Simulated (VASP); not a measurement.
# GdZn (Pm-3m) in VASP: a series of runs, part 2 of 2

VASP 6.6.1. Earlier steps stand in the parts before.

### Step 4. Single point, PBEsol, collinear spin, ferromagnetic start

This run uses another cell than the first one, of 22.26 Å³/atom.

Input file INCAR:

```
ALGO     = Normal         # electronic algorithm
EDIFF    = 1E-6           # SCF threshold, eV
ENCUT    = 520            # plane-wave cutoff, eV
GGA      = PS             # functional
ISIF     = 2              # what is computed and relaxed
ISMEAR   = -1             # smearing method
ISPIN    = 2              # spin polarisation
LASPH    = T              # aspherical terms in the spheres
LCHARG   = F              # write CHGCAR
LMAXMIX  = 6              # l up to which the mixer works
LORBIT   = 11             # projections on sites
LREAL    = F              # projectors in reciprocal space
LWAVE    = F              # write WAVECAR
MAGMOM   = 4.9 0          # initial moments
NBANDS   = 26             # bands
NELM     = 150            # most SCF steps
PREC     = Accurate       # precision mode
SIGMA    = 0.15           # smearing width, eV
```

Input file KPOINTS:

```
k-points
0
Gamma
  10 10 10
```

Input file POSCAR:

```
GdZn
1.0
    3.5440950107      0.0000000000      0.0000000000
    0.0000000000      3.5440950107      0.0000000000
    0.0000000000      0.0000000000      3.5440950107
Gd Zn
1 1
Direct
    0.0000000000      0.0000000000      0.0000000000
    0.5000000000      0.5000000000      0.5000000000
```

Potentials or basis: VASP PAW PBE potentials, release 64 (Gd, Zn).

On the command line:

```sh
$ cat potpaw_PBE.64/Gd/POTCAR potpaw_PBE.64/Zn/POTCAR > POTCAR
$ mpirun -np 1 vasp_std > vasp.out
```

OUTCAR:

```text
EDIFF = 1E-6
   ENCUT = 520
   GGA = PS
   ISIF = 2
   ISMEAR = -1
   ISPIN = 2
   LASPH = T
   LORBIT = 11
   LREAL = F
   NELM = 150
   PREC = Accurate

 ion  position               nearest neighbor table
   1  0.000  0.000  0.000-   2 3.07   2 3.07   2 3.07   2 3.07   2 3.07   2 3.07   2 3.07   2 3.07

   2  0.500  0.500  0.500-   1 3.07   1 3.07   1 3.07   1 3.07   1 3.07   1 3.07   1 3.07   1 3.07

  LATTYP: Found a simple cubic cell.
 ALAT       =     3.5440950107

  Lattice vectors:

 A1 = (   3.5440950107,   0.0000000000,   0.0000000000)
 A2 = (   0.0000000000,   3.5440950107,   0.0000000000)
 A3 = (   0.0000000000,   0.0000000000,   3.5440950107)

Analysis of symmetry for initial positions (statically):
=====================================================================
 Subroutine PRICEL returns:
 Original cell was already a primitive cell.

 Routine SETGRP: Setting up the symmetry group for a
[... 898 lines left out ...]
      6      -4.0745      1.00000
[... 685 lines left out ...]
     25      12.3311      0.00000
     26      13.3586      0.00000

 [... further k-points ...]

------------------------ aborting loop because EDIFF is reached ----------------------------------------

  FORCE on cell =-STRESS in cart. coord.  units (eV):
  Direction    XX          YY          ZZ          XY          YZ          ZX
  --------------------------------------------------------------------------------------
  -------------------------------------------------------------------------------------
  Total        0.0046018      0.0046018      0.0046018      0.0000000      0.0000000     -0.0000000
  in kB        0.1656247      0.1656247      0.1656247      0.0000000      0.0000000     -0.0000000
  external PRESSURE =       0.1656247 kB  Pullay stress =       0.0000000 kB

 VOLUME and BASIS-vectors are now :
 -----------------------------------------------------------------------------
  energy-cutoff  :      520.00
  volume of cell :       44.52
      direct lattice vectors                 reciprocal lattice vectors
     3.544095011  0.000000000  0.000000000     0.282159479  0.000000000  0.000000000
     0.000000000  3.544095011  0.000000000     0.000000000  0.282159479  0.000000000
     0.000000000  0.000000000  3.544095011     0.000000000  0.000000000  0.282159479

 POSITION                                       TOTAL-FORCE (eV/Angst)
 -----------------------------------------------------------------------------------
      0.00000      0.00000      0.00000         0.000000      0.000000      0.000000
      1.77205      1.77205      1.77205         0.000000      0.000000      0.000000
 -----------------------------------------------------------------------------------
    total drift:                                0.000000      0.000000      0.000000

  FREE ENERGIE OF THE ION-ELECTRON SYSTEM (eV)
  ---------------------------------------------------
  free  energy   TOTEN  =       -14.3897346664 eV

  energy  without entropy=      -14.2389609878  energy(sigma->0) =      -14.31434783

 total charge

# of ion       s       p       d       f       tot
--------------------------------------------------
    1        2.051   5.572   0.575   7.020  15.218
    2        0.696   0.420   9.687   0.000  10.803
--------------------------------------------------
tot          2.747   5.991  10.262   7.020  26.021

 magnetization (x)

# of ion       s       p       d       f       tot
--------------------------------------------------
    1        0.002  -0.058   0.181   6.762   6.887
    2       -0.023   0.018   0.011   0.000   0.007
--------------------------------------------------
tot         -0.021  -0.039   0.192   6.762   6.894
```

It took 2.1 min on 1 thread of Intel Xeon Platinum 8488C (Sapphire Rapids), shared host; peak memory 0.26 GiB.

Results:

```yaml
Free_energy: -14.3897 eV
Pressure: 0.0 GPa
Net_moment: 7.37 μB per cell
Site_moments: Gd +6.89; Zn +0.01 μB
Valence_electrons_inside_the_program's_atomic_spheres: Gd 15.22; Zn 10.80
```

Caveat: the PAW data sets were made with another functional, which shifts forces and pressure a little; spin-orbit coupling is left out, which moves the levels of the heavy elements; semilocal functionals describe open f shells poorly, which spoils levels, moments and volumes. The state reached can hang on the start; a lower one may exist.

### Step 5. Overview

```csv
level,cell,gap on the mesh (eV),pressure (GPa),moment (μB)
LDA,"a = 3.494 Å, 2 atoms",none,0.2,7.22
BLYP+D3(BJ),"a = 3.525 Å, 2 atoms",none,0.1,7.23
PBEsol,"a = 3.544 Å, 2 atoms",none,0.0,7.37
```

Alike in all rows: task single point; potentials or basis VASP PAW PBE potentials, release 64 (Gd, Zn); spin collinear, ferromagnetic start; k mesh 10 × 10 × 10; cutoff (eV) 520; smearing fermi-dirac 0.15 eV.

Caveats: the PAW data sets were made with another functional, which shifts forces and pressure a little; spin-orbit coupling is left out, which moves the levels of the heavy elements; semilocal functionals describe open f shells poorly, which spoils levels, moments and volumes; the dispersion term is far too large for a dense solid, which distorts pressure and volume (at least some runs).

Total energies depend on the potentials used, so only differences within one code and one set of settings carry meaning.
